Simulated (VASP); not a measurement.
# CdTe (F-43m) in VASP: single point with B3LYP

Aim: the single point of CdTe with B3LYP.

Everything below comes from runs of VASP 6.6.1. Logs are shortened: lines on timing, memory, paths and dates and some standing lists are left out, and cuts for length are marked.

## (1) The cell of the first run

It takes space group F-43m (No. 216, cubic). Conventional cell: a = 6.480 Å, b = 6.480 Å, c = 6.480 Å, α = 90.00°, β = 90.00°, γ = 90.00°. Within 3.7 Å of Cd (site symmetry -43m) lie 4 Te at 2.81 Å. Within 3.7 Å of Te (site symmetry -43m) lie 4 Cd at 2.81 Å.

## (2) Single point, B3LYP

Contents of POSCAR:

```
CdTe
1.0
    0.0000000000      3.2400000000      3.2400000000
    3.2400000000      0.0000000000      3.2400000000
    3.2400000000      3.2400000000      0.0000000000
Cd Te
1 1
Direct
    0.0000000000      0.0000000000      0.0000000000
    0.2500000000      0.2500000000      0.2500000000
```

Contents of INCAR.step1:

```
SYSTEM = CdTe
  ALGO = Normal
  EDIFF = 1E-5
  ENCUT = 520
  GGA = PE
  ISIF = 2
  ISMEAR = 0
  LASPH = .TRUE.
  LCHARG = .FALSE.
  LREAL = .FALSE.
  LUSENCCL = .FALSE.
  LWAVE = .TRUE.
  NBANDS = 16
  NELM = 80
  PREC = Accurate
  SIGMA = 0.02
```

Contents of INCAR.step2:

```
SYSTEM = CdTe
  AEXX = 0.2
  AGGAC = 0.81
  AGGAX = 0.72
  ALDAC = 0.19
  ALGO = Normal
  EDIFF = 1E-7
  ENCUT = 520
  GGA = B3
  ISIF = 2
  ISMEAR = 0
  ISTART = 1
  LASPH = .TRUE.
  LCHARG = .FALSE.
  LHFCALC = .TRUE.
  LREAL = .FALSE.
  LUSENCCL = .FALSE.
  LWAVE = .FALSE.
  NBANDS = 16
  NELM = 80
  PREC = Accurate
  PRECFOCK = Normal
  SIGMA = 0.02
```

Contents of KPOINTS:

```
k-points
0
G
  4 4 4
  0 0 0
```

Potentials or basis: VASP PAW PBE potentials, release 64 (Cd, Te).

On the command line:

```console
> cat potpaw_PBE.64/Cd/POTCAR potpaw_PBE.64/Te/POTCAR > POTCAR
> cp INCAR.step1 INCAR
> mpirun -np 1 vasp_std > vasp.out
> cp INCAR.step2 INCAR
> mpirun -np 1 vasp_std > vasp.out
```

OUTCAR:

```text
SYSTEM = CdTe
   AEXX = 0.2
   EDIFF = 1E-7
   ENCUT = 520
   GGA = B3
   ISIF = 2
   ISMEAR = 0
   ISTART = 1
   LASPH = .TRUE.
   LHFCALC = .TRUE.
   LREAL = .FALSE.
   NELM = 80
   PREC = Accurate
   PRECFOCK = Normal

 ion  position               nearest neighbor table
   1  0.000  0.000  0.000-   2 2.81   2 2.81   2 2.81   2 2.81
   2  0.250  0.250  0.250-   1 2.81   1 2.81   1 2.81   1 2.81

  LATTYP: Found a face centered cubic cell.
 ALAT       =     6.4800000000

  Lattice vectors:

 A1 = (   0.0000000000,   3.2400000000,   3.2400000000)
 A2 = (   3.2400000000,   0.0000000000,   3.2400000000)
 A3 = (   3.2400000000,   3.2400000000,   0.0000000000)

Analysis of symmetry for initial positions (statically):
=====================================================================
 Subroutine PRICEL returns:
 Original cell was already a primitive cell.

 Routine SETGRP: Setting up the symmetry group for a
 face centered cubic supercell.

 Subroutine GETGRP returns: Found 24 space group operations
 (whereof 24 operations were pure point group operations)
 out of a pool of 48 trial point group operations.

The static configuration has the point symmetry T_d .

Analysis of symmetry for dynamics (positions and initial velocities):
=====================================================================
 Subroutine PRICEL returns:
 Original cell was already a primitive cell.

 Routine SETGRP: Setting up the symmetry group for a
 face centered cubic supercell.

 Subroutine GETGRP returns: Found 24 space group operations
 (whereof 24 operations were pure point group operations)
 out of a pool of 48 trial point group operations.

The dynamic configuration has the point symmetry T_d .

 Subroutine INISYM returns: Found 24 space group operations
 (whereof 24 operations are pure point group operations),
 and found     1 'primitive' translations

----------------------------------------------------------------------------------------

                                     Primitive cell

  volume of cell :      68.0244

  direct lattice vectors                    reciprocal lattice vectors
     0.000000000  3.240000000  3.240000000    -0.154320988  0.154320988  0.154320988
     3.240000000  0.000000000  3.240000000     0.154320988 -0.154320988  0.154320988
     3.240000000  3.240000000  0.000000000     0.154320988  0.154320988 -0.154320988

  length of vectors
     4.582051942  4.582051942  4.582051942     0.267291791  0.267291791  0.267291791

  position of ions in fractional coordinates (direct lattice)
     0.000000000  0.000000000  0.000000000
     0.250000000  0.250000000  0.250000000

  ion indices of the primitive-cell ions
   primitive index   ion index
                 1           1
                 2           2

----------------------------------------------------------------------------------------

 KPOINTS: k-points

Automatic generation of k-mesh.
 Grid dimensions read from file:
 generate k-points for:    4    4    4

 Generating k-lattice:

  Cartesian coordinates                     Fractional coordinates (reciprocal lattice)
    -0.038580247  0.038580247  0.038580247     0.250000000  0.000000000  0.000000000
     0.038580247 -0.038580247  0.038580247     0.000000000  0.250000000  0.000000000
     0.038580247  0.038580247 -0.038580247     0.000000000  0.000000000  0.250000000

  Length of vectors
     0.066822948  0.066822948  0.066822948

  Shift w.r.t. Gamma in fractional coordinates (k-lattice)
     0.000000000  0.000000000  0.000000000

 Subroutine IBZKPT returns following result:
 ===========================================

 Found      8 irreducible k-points:

 Following reciprocal coordinates:
            Coordinates               Weight
  0.000000  0.000000  0.000000      1.000000
  0.250000  0.000000  0.000000      8.000000
  0.500000  0.000000  0.000000      4.000000
  0.250000  0.250000  0.000000      6.000000
  0.500000  0.250000  0.000000     24.000000
 -0.250000  0.250000  0.000000     12.000000
  0.500000  0.500000  0.000000      3.000000
 -0.250000  0.500000  0.250000      6.000000
   k-points           NKPTS =      8   k-points in BZ     NKDIM =     64   number of bands    NBANDS=     16
   number of dos      NEDOS =    301   number of ions     NIONS =      2
   total plane-waves  NPLWV =  46656
   dimension x,y,z NGX =    36 NGY =   36 NGZ =   36
   dimension x,y,z NGXF=    72 NGYF=   72 NGZF=   72
   ions per type =               1   1
   NGX,Y,Z   is equivalent  to a cutoff of  13.06, 13.06, 13.06 a.u.
   NGXF,Y,Z  is equivalent  to a cutoff of  26.12, 26.12, 26.12 a.u.
 SYSTEM =  CdTe
   PREC   = accura    normal or accurate (medium, high low for compatibility)
   ISTART =      1    job   : 0-new  1-cont  2-samecut
   ICHARG =      0    charge: 1-file 2-atom 10-const
   ISPIN  =      1    spin polarized calculation?
   LNONCOLLINEAR =      F non collinear calculations
   LSORBIT =      F    spin-orbit coupling
   LASPH  =      T    aspherical Exc in radial PAW
   ENCUT  =  520.0 eV  38.22 Ry    6.18 a.u.   8.52  8.52  8.52*2*pi/ulx,y,z
   NELM   =     80;   NELMIN=  2; NELMDL=  0     # of ELM steps
   EDIFF  = 0.1E-06   stopping-criterion for ELM
   LREAL  =      F    real-space projection
   EDIFFG = 0.1E-05   stopping-criterion for IOM
   NSW    =      0    number of steps for IOM
   IBRION =     -1    ionic relax: 0-MD 1-quasi-New 2-CG
   NFREE  =      0    steps in history (QN), initial steepest desc. (CG)
   ISIF   =      2    stress and relaxation
   ISYM   =      3    0-nonsym 1-usesym 2-fastsym
   POTIM  = 0.5000    time-step for ionic-motion
   TEBEG  =    0.0;   TEEND  =   0.0 temperature during run
   PSTRESS=    0.0 pullay stress
   NELECT =      18.0000    total number of electrons
   NUPDOWN=      -1.0000    fix difference up-down
   EMIN   =  10.00;   EMAX   =-10.00  energy-range for DOS
   EFERMI =   0.00;   METHOD = LEGACY
   ISMEAR =     0;   SIGMA  =   0.02  broadening in eV -4-tet -1-fermi 0-gaus
   EFERMI_NEDOS =   21; number of points for ismear=-14 and -15
   IALGO  =     38    algorithm
   IMIX   =      1    mixing-type and parameters
     AMIX     =   0.40;   BMIX     =  1.00
     AMIX_MAG =   1.60;   BMIX_MAG =  1.00
  volume/ion in A,a.u.               =      34.01       229.53
  Fermi-wavevector in a.u.,A,eV,Ry     =   1.051019  1.986138 15.029559  1.104641
  Thomas-Fermi vector in A             =   2.186046
   LORBIT       =      0    0 simple, 1 ext, 2 COOP (PROOUT), +10 PAW based schemes
   GGA     = B3    functional components
   LHFCALC =     T    Hartree Fock is set to
   PRECFOCK=normal    Normal, Fast or Accurate (Low or Medium for compatibility)
   ENCUT4O =  -1.0   cutoff for four orbital integrals eV
   NKREDX  =     1    reduce k-point grid by
   NKREDY  =     1    reduce k-point grid by
   NKREDZ  =     1    reduce k-point grid by
   AEXX    =    0.2000 exact exchange contribution
   HFSCREEN=    0.0000 screening length (either q_TF or 0.3 A-1)
   HFSCREENC=   0.0000 screening length for correlation (either q_TF or 0.3 A-1)
   ENCUTFOCK=  -1.0 apply spherical cutoff to Coloumb kernel
   IVDW    =     0    specifies the selected vdW correction
   LEPSILON=     F    determine dielectric tensor
   LRPA    =     F    only Hartree local field effects (RPA)
 non-spin polarized calculation
 Gauss-broadening in eV      SIGMA  =   0.02
  energy-cutoff  :      520.00
  volume of cell :       68.02
 maximum number of plane-waves:      1850
 NGX is ok and might be reduce to    36
  NGX = 28; NGY = 28; NGZ = 28

 number of electron      17.9999996 magnetization

 Free energy of the ion-electron system (eV)
  ---------------------------------------------------
  ext. energy  EPLUGINS =         0.00000000
  ---------------------------------------------------
  free energy    TOTEN  =        -5.23728928 eV

  energy without entropy =       -5.23728928  energy(sigma->0) =       -5.23728928

 E-fermi :   2.0027     XC(G=0):  -6.8428

 val. band max:        1.8910892419   @ k =   0.0000   0.0000   0.0000
 cond. band min:       3.7640353869   @ k =   0.0000   0.0000   0.0000
 fundamental gap:      1.8729461451
 Fermi energy:         2.0027442539

 k-point     1 :       0.0000    0.0000    0.0000
  band No.  band energies     occupation
      1     -10.1338      2.00000
      2      -7.5773      2.00000
      3      -7.5773      2.00000
      4      -7.5773      2.00000
      5      -7.3176      2.00000
      6      -7.3176      2.00000
[... 8 lines left out ...]
     15      12.7292      0.00000
     16      12.7292      0.00000

 k-point     2 :       0.2500    0.0000    0.0000
  band No.  band energies     occupation
      1      -9.9354      2.00000
      2      -7.5424      2.00000
      3      -7.5424      2.00000
      4      -7.3438      2.00000
      5      -7.3183      2.00000
      6      -7.3183      2.00000
[... 8 lines left out ...]
     15      11.7706      0.00000
     16      11.7706      0.00000

 k-point     3 :       0.5000    0.0000    0.0000
  band No.  band energies     occupation
      1      -9.7522      2.00000
      2      -7.5149      2.00000
      3      -7.5149      2.00000
      4      -7.3104      2.00000
      5      -7.3104      2.00000
      6      -6.8866      2.00000
[... 8 lines left out ...]
     15      13.7595      0.00000
     16      13.7595      0.00000

 k-point     4 :       0.2500    0.2500    0.0000
  band No.  band energies     occupation
      1      -9.8726      2.00000
      2      -7.5024      2.00000
      3      -7.5024      2.00000
      4      -7.3962      2.00000
      5      -7.3036      2.00000
      6      -7.2589      2.00000
[... 8 lines left out ...]
     15      13.2888      0.00000
     16      14.1239      0.00000

 k-point     5 :       0.5000    0.2500    0.0000
  band No.  band energies     occupation
      1      -9.6974      2.00000
      2      -7.4812      2.00000
      3      -7.4654      2.00000
      4      -7.3560      2.00000
      5      -7.3034      2.00000
      6      -6.8141      2.00000
[... 8 lines left out ...]
     15      13.9651      0.00000
     16      14.4604      0.00000

 k-point     6 :      -0.2500    0.2500    0.0000
  band No.  band energies     occupation
      1      -9.7534      2.00000
      2      -7.4999      2.00000
      3      -7.4965      2.00000
      4      -7.3256      2.00000
      5      -7.3241      2.00000
      6      -6.9631      2.00000
[... 8 lines left out ...]
     15      12.9435      0.00000
     16      14.5760      0.00000

 k-point     7 :       0.5000    0.5000    0.0000
  band No.  band energies     occupation
      1      -9.6430      2.00000
      2      -7.4197      2.00000
      3      -7.4197      2.00000
      4      -7.4120      2.00000
      5      -7.2895      2.00000
      6      -6.7081      2.00000
[... 8 lines left out ...]
     15      14.2631      0.00000
     16      15.0153      0.00000

 k-point     8 :      -0.2500    0.5000    0.2500
  band No.  band energies     occupation
      1      -9.6454      2.00000
      2      -7.4596      2.00000
      3      -7.4486      2.00000
      4      -7.3477      2.00000
      5      -7.3172      2.00000
      6      -6.6288      2.00000
[... 8 lines left out ...]
     15      14.5901      0.00000
     16      14.7508      0.00000

------------------------ aborting loop because EDIFF is reached ----------------------------------------

  FORCE on cell =-STRESS in cart. coord.  units (eV):
  Direction    XX          YY          ZZ          XY          YZ          ZX
  --------------------------------------------------------------------------------------
  -------------------------------------------------------------------------------------
  Total        1.7209343      1.7209343      1.7209343     -0.0000000     -0.0000000      0.0000000
  in kB       40.5331022     40.5331022     40.5331022     -0.0000000     -0.0000000      0.0000000
  external PRESSURE =      40.5331022 kB  Pullay stress =       0.0000000 kB

 VOLUME and BASIS-vectors are now :
 -----------------------------------------------------------------------------
  energy-cutoff  :      520.00
  volume of cell :       68.02
      direct lattice vectors                 reciprocal lattice vectors
     0.000000000  3.240000000  3.240000000    -0.154320988  0.154320988  0.154320988
     3.240000000  0.000000000  3.240000000     0.154320988 -0.154320988  0.154320988
     3.240000000  3.240000000  0.000000000     0.154320988  0.154320988 -0.154320988

 POSITION                                       TOTAL-FORCE (eV/Angst)
 -----------------------------------------------------------------------------------
      0.00000      0.00000      0.00000         0.000000      0.000000      0.000000
      1.62000      1.62000      1.62000        -0.000000     -0.000000     -0.000000
 -----------------------------------------------------------------------------------
    total drift:                               -0.000010     -0.000005     -0.000008

  FREE ENERGIE OF THE ION-ELECTRON SYSTEM (eV)
  ---------------------------------------------------
  free  energy   TOTEN  =        -5.2372892766 eV

  energy  without entropy=       -5.2372892766  energy(sigma->0) =       -5.23728928
```

Run time: 5.9 min. Hardware: 1 × NVIDIA H100 80GB with 1 thread of AMD EPYC 7R13 (Zen 3), shared host; peak memory 1.3 GiB.

Results:

```yaml
Free_energy: -5.2373 eV
Pressure: 4.1 GPa
Band_gap_on_the_k_mesh: 1.87 eV
```

Caveat: the cell stands under pressure; the PAW data sets were made with another functional, which shifts forces and pressure a little; spin-orbit coupling is left out, which moves the levels of the heavy elements.
